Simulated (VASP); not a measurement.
# SnSeS (P3m1) in VASP: further runs, part 2 of 3

VASP 6.6.1. Earlier steps stand in the parts before.

## 3. EvGW0 quasiparticle levels, PBE

POSCAR reads:

```
SnSeS
1.0
    3.7602027100      0.0000000000      0.0000000000
   -1.8801013550      3.2564310702      0.0000000000
    0.0000000000      0.0000000000      6.3640250100
Sn Se S
1 1 1
Direct
    0.3333333333      0.6666666667      0.0076460600
    0.0000000000      0.0000000000      0.7577104000
    0.6666666667      0.3333333333      0.2346445400
```

INCAR.step1 reads:

```
PREC = Accurate ; ENCUT = 450
EDIFF = 1E-8 ; ISMEAR = 0
SIGMA = 0.01 ; LREAL = F
LASPH = T ; NELM = 80
ALGO = Normal ; LWAVE = T
LCHARG = F ; GGA = PE
```

INCAR.step2 reads:

```
PREC = Accurate ; ENCUT = 450
EDIFF = 1E-8 ; ISMEAR = 0
SIGMA = 0.01 ; LREAL = F
LASPH = T ; NELM = 1
ALGO = Exact ; LWAVE = T
LCHARG = F ; GGA = PE
NBANDS = 116 ; LOPTICS = T
ISTART = 1
```

INCAR.step3 reads:

```
PREC = Accurate ; ENCUT = 450
EDIFF = 1E-8 ; ISMEAR = 0
SIGMA = 0.01 ; LREAL = F
LASPH = T ; ALGO = EVGW0
LWAVE = F ; LCHARG = F
GGA = PE ; NELMGW = 4
NBANDS = 116 ; ENCUTGW = 100
NOMEGA = 48 ; PRECFOCK = Fast
ISTART = 1 ; NBANDSGW = 21
```

KPOINTS reads:

```
Automatic mesh
0
Gamma
  4 4 2
```

Potentials or basis: VASP PAW PBE potentials, release 64 (Sn_d_GW, Se_GW, S_GW).

On the command line:

```sh
cat potpaw_PBE.64/Sn_d_GW/POTCAR potpaw_PBE.64/Se_GW/POTCAR potpaw_PBE.64/S_GW/POTCAR > POTCAR
cp INCAR.step1 INCAR
mpirun -np 1 vasp_std > vasp.out
cp INCAR.step2 INCAR
mpirun -np 1 vasp_std > vasp.out
cp INCAR.step3 INCAR
mpirun -np 1 vasp_std > vasp.out
```

OUTCAR:

```text
PREC = Accurate
   ENCUT = 450
   EDIFF = 1E-8
   ISMEAR = 0
   LREAL = F
   LASPH = T
   GGA = PE
   NELMGW = 4
   ENCUTGW = 100
   PRECFOCK = Fast
   ISTART = 1

 ion  position               nearest neighbor table
   1  0.333  0.667  0.008-   3 2.61   3 2.61   3 2.61   2 2.69   2 2.69   2 2.69
   2  0.000  0.000  0.758-   1 2.69   1 2.69   1 2.69
   3  0.667  0.333  0.235-   1 2.61   1 2.61   1 2.61

  LATTYP: Found a hexagonal cell.
 ALAT       =     3.7602027100
 C/A-ratio  =     1.6924685983

  Lattice vectors:

 A1 = (   3.7602027100,   0.0000000000,   0.0000000000)
 A2 = (  -1.8801013550,   3.2564310702,   0.0000000000)
 A3 = (   0.0000000000,   0.0000000000,   6.3640250100)

Analysis of symmetry for initial positions (statically):
=====================================================================
 Subroutine PRICEL returns:
 Original cell was already a primitive cell.

 Routine SETGRP: Setting up the symmetry group for a
 hexagonal supercell.

 Subroutine GETGRP returns: Found  6 space group operations
 (whereof  6 operations were pure point group operations)
 out of a pool of 24 trial point group operations.

The static configuration has the point symmetry C_3v.

Analysis of symmetry for dynamics (positions and initial velocities):
=====================================================================
 Subroutine PRICEL returns:
 Original cell was already a primitive cell.

 Routine SETGRP: Setting up the symmetry group for a
 hexagonal supercell.

 Subroutine GETGRP returns: Found  6 space group operations
 (whereof  6 operations were pure point group operations)
 out of a pool of 24 trial point group operations.

The dynamic configuration has the point symmetry C_3v.

 Subroutine INISYM returns: Found  6 space group operations
 (whereof  6 operations are pure point group operations),
 and found     1 'primitive' translations

----------------------------------------------------------------------------------------

                                     Primitive cell

  volume of cell :      77.9265

  direct lattice vectors                    reciprocal lattice vectors
     3.760202710  0.000000000  0.000000000     0.265943109  0.153542326  0.000000000
    -1.880101355  3.256431070  0.000000000     0.000000000  0.307084651  0.000000000
     0.000000000  0.000000000  6.364025010     0.000000000  0.000000000  0.157133261

  length of vectors
     3.760202710  3.760202710  6.364025010     0.307084651  0.307084651  0.157133261

  position of ions in fractional coordinates (direct lattice)
     0.333333333  0.666666667  0.007646060
     0.000000000  0.000000000  0.757710400
     0.666666667  0.333333333  0.234644540

  ion indices of the primitive-cell ions
   primitive index   ion index
                 1           1
                 2           2
                 3           3

----------------------------------------------------------------------------------------

 KPOINTS: Automatic mesh

Automatic generation of k-mesh.
 Grid dimensions read from file:
 generate k-points for:    4    4    2

 Generating k-lattice:

  Cartesian coordinates                     Fractional coordinates (reciprocal lattice)
     0.066485777  0.038385581  0.000000000     0.250000000  0.000000000  0.000000000
     0.000000000  0.076771163  0.000000000     0.000000000  0.250000000  0.000000000
     0.000000000  0.000000000  0.078566630     0.000000000  0.000000000  0.500000000

  Length of vectors
     0.076771163  0.076771163  0.078566630

  Shift w.r.t. Gamma in fractional coordinates (k-lattice)
     0.000000000  0.000000000  0.000000000

 Subroutine IBZKPT returns following result:
 ===========================================

 Found      8 irreducible k-points:

 Following reciprocal coordinates:
            Coordinates               Weight
  0.000000  0.000000  0.000000      1.000000
  0.250000  0.000000  0.000000      6.000000
  0.500000  0.000000  0.000000      3.000000
  0.250000  0.250000  0.000000      6.000000
  0.000000  0.000000  0.500000      1.000000
  0.250000  0.000000  0.500000      6.000000
  0.500000  0.000000  0.500000      3.000000
  0.250000  0.250000  0.500000      6.000000
   k-points           NKPTS =      8   k-points in BZ     NKDIM =     32   number of bands    NBANDS=    116
   number of dos      NEDOS =    301   number of ions     NIONS =      3
   total plane-waves  NPLWV =  37632
   dimension x,y,z NGX =    28 NGY =   28 NGZ =   48
   dimension x,y,z NGXF=    56 NGYF=   56 NGZF=   96
   ions per type =               1   1   1
   NGX,Y,Z   is equivalent  to a cutoff of  12.38, 12.38, 12.54 a.u.
   NGXF,Y,Z  is equivalent  to a cutoff of  24.76, 24.76, 25.08 a.u.
 SYSTEM =  unknown system
   PREC   = accura    normal or accurate (medium, high low for compatibility)
   ISTART =      1    job   : 0-new  1-cont  2-samecut
   ICHARG =      0    charge: 1-file 2-atom 10-const
   ISPIN  =      1    spin polarized calculation?
   LNONCOLLINEAR =      F non collinear calculations
   LSORBIT =      F    spin-orbit coupling
   LASPH  =      T    aspherical Exc in radial PAW
   ENCUT  =  450.0 eV  33.07 Ry    5.75 a.u.   6.50  6.50 11.01*2*pi/ulx,y,z
   NELM   =     60;   NELMIN=  2; NELMDL=  0     # of ELM steps
   EDIFF  = 0.1E-07   stopping-criterion for ELM
   LREAL  =      F    real-space projection
   EDIFFG = 0.1E-06   stopping-criterion for IOM
   NSW    =      0    number of steps for IOM
   IBRION =     -1    ionic relax: 0-MD 1-quasi-New 2-CG
   NFREE  =      0    steps in history (QN), initial steepest desc. (CG)
   ISIF   =      0    stress and relaxation
   ISYM   =      3    0-nonsym 1-usesym 2-fastsym
   POTIM  = 0.5000    time-step for ionic-motion
   TEBEG  =    0.0;   TEEND  =   0.0 temperature during run
   PSTRESS=    0.0 pullay stress
   NELECT =      26.0000    total number of electrons
   NUPDOWN=      -1.0000    fix difference up-down
   EMIN   =  10.00;   EMAX   =-10.00  energy-range for DOS
   EFERMI =   0.00;   METHOD = LEGACY
   ISMEAR =     0;   SIGMA  =   0.01  broadening in eV -4-tet -1-fermi 0-gaus
   EFERMI_NEDOS =   21; number of points for ismear=-14 and -15
   IALGO  =     38    algorithm
   IMIX   =      4    mixing-type and parameters
     AMIX     =   0.40;   BMIX     =  1.00
     AMIX_MAG =   1.60;   BMIX_MAG =  1.00
  volume/ion in A,a.u.               =      25.98       175.29
  Fermi-wavevector in a.u.,A,eV,Ry     =   1.135458  2.145704 17.541502  1.289264
  Thomas-Fermi vector in A             =   2.272162
   LORBIT       =      0    0 simple, 1 ext, 2 COOP (PROOUT), +10 PAW based schemes
   GGA     = PE    functional components
   LHFCALC =     T    Hartree Fock is set to
   PRECFOCK=fast      Normal, Fast or Accurate (Low or Medium for compatibility)
   ENCUT4O =  -1.0   cutoff for four orbital integrals eV
   NKREDX  =     1    reduce k-point grid by
   NKREDY  =     1    reduce k-point grid by
   NKREDZ  =     1    reduce k-point grid by
   AEXX    =    1.0000 exact exchange contribution
   HFSCREEN=    0.0000 screening length (either q_TF or 0.3 A-1)
   HFSCREENC=   0.0000 screening length for correlation (either q_TF or 0.3 A-1)
   ENCUTFOCK=  -1.0 apply spherical cutoff to Coloumb kernel
   IVDW    =     0    specifies the selected vdW correction
   LEPSILON=     F    determine dielectric tensor
   LRPA    =     F    only Hartree local field effects (RPA)
   LRPAFORCE           =     F    calculate RPA forces
   ENCUTGW             = 100.0    cutoff for response function in eV
   ENCUTGWSOFT         =  80.0    soft cutoff for Coulomb kernel in GW response function in eV
   ENCUTLF             =  -1.0    cutoff for local field effects
   NELMGW              =     4    number of iterations in solving QP/BSE equation
   NELMHF              =     1    number of iterations in the inner HF iteration
   NKREDLFX            =     1    NKREDLFY  =   1   NKREDLFZ  =   1
 non-spin polarized calculation
 Gauss-broadening in eV      SIGMA  =   0.01
  energy-cutoff  :      450.00
  volume of cell :       77.93
 maximum number of plane-waves:      1702
 NGX is ok and might be reduce to    28
  NGX = 14; NGY = 14; NGZ = 24
   NGX = 13   NGY = 13   NGZ = 23
 maximum number of plane-waves:       187
 NGX is ok and might be reduce to    14

 QP shifts <psi_nk| G(iteration)W_0 |psi_nk>: iteration 1
 for sc-GW calculations column KS-energies equals QP-energies in previous step
 and V_xc(KS)=  KS-energies - (<T + V_ion + V_H > + <T+V_H+V_ion>^1  + <V_x>^1)

 k-point   1 :       0.0000    0.0000    0.0000
  band No.  KS-energies  QP-energies   sigma(KS)   V_xc(KS)     V^pw_x(r,r')   Z            occupation Imag(sigma)

      1     -18.2719     -20.5007     -20.6618     -17.4821     -27.1264       0.7010       2.0000       0.8556
      2     -18.2719     -20.5007     -20.6618     -17.4821     -27.1264       0.7010       2.0000       0.8556
      3     -18.2432     -20.4482     -20.6298     -17.4564     -26.9985       0.6948       2.0000       0.7975
      4     -18.2225     -20.4479     -20.6756     -17.4949     -27.0524       0.6997       2.0000       0.7998
      5     -18.2225     -20.4479     -20.6756     -17.4949     -27.0524       0.6997       2.0000       0.7998
      6     -10.7943     -10.8984     -12.4979     -12.3344     -20.1585       0.6367       2.0000       1.5173
[... 13 lines left out ...]
     20      11.9671      12.4386      -9.6079     -10.2190      -4.8637       0.7716       0.0000      -0.2540
     21      12.4829      12.7949      -9.1593      -9.5691      -4.2148       0.7612       0.0000      -0.3487
[... 760 lines left out ...]
      1     -21.3031     -21.3505     -20.5058      -0.8651     -27.1424       0.6984       2.0000       0.9674
      2     -21.2815     -21.3283     -20.5645      -0.7838     -27.1572       0.6999       2.0000       0.9273
      3     -21.2281     -21.2754     -20.5356      -0.7603     -27.0037       0.6975       2.0000       0.8289
      4     -21.2130     -21.2596     -20.5461      -0.7338     -27.0096       0.6968       2.0000       0.8275
      5     -21.2032     -21.2495     -20.5796      -0.6898     -27.0462       0.6996       2.0000       0.8263
      6      -9.3164      -9.3240     -13.2305       3.9020     -20.3265       0.6286       2.0000       1.0979
[... 13 lines left out ...]
     20      11.8905      11.8913      -8.1307      20.0223      -3.6005       0.7747       0.0000      -0.2231
     21      12.8009      12.8018      -8.8677      21.6697      -4.1232       0.7631       0.0000      -0.2675
```

It took 13 min on 1 thread of Intel Xeon Platinum 8259CL at 2.50GHz (Skylake/Cascade Lake), shared host; peak memory 0.85 GiB.

What came out:

| Quantity | Value |
| --- | --- |
| Band gap on the k mesh, mean-field level | 0.98 eV, indirect (least direct gap 1.38 eV) |
| Quasiparticle gap | 1.79 eV |
| Least direct quasiparticle gap | 2.24 eV |

Quasiparticle gap after each update of the energies (eV): 1.68, 1.77, 1.79, 1.79

Caveat: the k mesh is coarse (spacing up to 0.49 Å⁻¹), so the values aren't converged; bands, screening cutoff and mesh are small and nothing is extrapolated, so the quasiparticle values aren't converged; spin-orbit coupling is left out, which moves the levels of the heavy elements. A k mesh can miss the band edges.

(Part 2 of 3 ends here.)
